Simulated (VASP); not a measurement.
A run of VASP 6.6.1 is set up as follows.

Contents of INCAR:

```
ALGO = Normal
EDIFF = 1E-7
ENCUT = 520
GGA = PS
ISIF = 2
ISMEAR = 0
LASPH = True
LCHARG = False
LREAL = False
LWAVE = False
NBANDS = 16
NELM = 100
PREC = Accurate
SIGMA = 0.15
```

File KPOINTS:

```
k-points
0
Gamma
  16 16 16
```

File POSCAR:

```
YSe
1.0
   -0.1374517627      2.8079431532      2.8079431532
    2.8079431532     -0.1374517627      2.8079431532
    2.8079431532      2.8079431532     -0.1374517627
Y Se
1 1
Direct
    0.0000000000      0.0000000000      0.0000000000
    0.5000000000      0.5000000000      0.5000000000
```

Potentials or basis: VASP PAW PBE potentials, release 64 (Y_sv, Se).

Run with:

```console
$ cat potpaw_PBE.64/Y_sv/POTCAR potpaw_PBE.64/Se/POTCAR > POTCAR
$ mpirun -np 1 vasp_std > vasp.out
```

Question: Predict the pressure.

Answer: -2.5 GPa.

Question: What does it give for the band gap on the k mesh?

Answer: Zero (an odd number of electrons rules out a gap without spin polarisation).

Stress tensor (GPa, compression positive):
```
-2.51  0.93  0.93
 0.93 -2.51  0.93
 0.93  0.93 -2.51
```

Caveat: the PAW data sets were made with another functional, which shifts forces and pressure a little.

The PBEsol single point behind this (2 atoms in its input) took 5.4 min of wall time on one MPI rank of Intel Xeon Platinum 8259CL (Skylake/Cascade Lake). The host was shared with other jobs, which can slow a run.
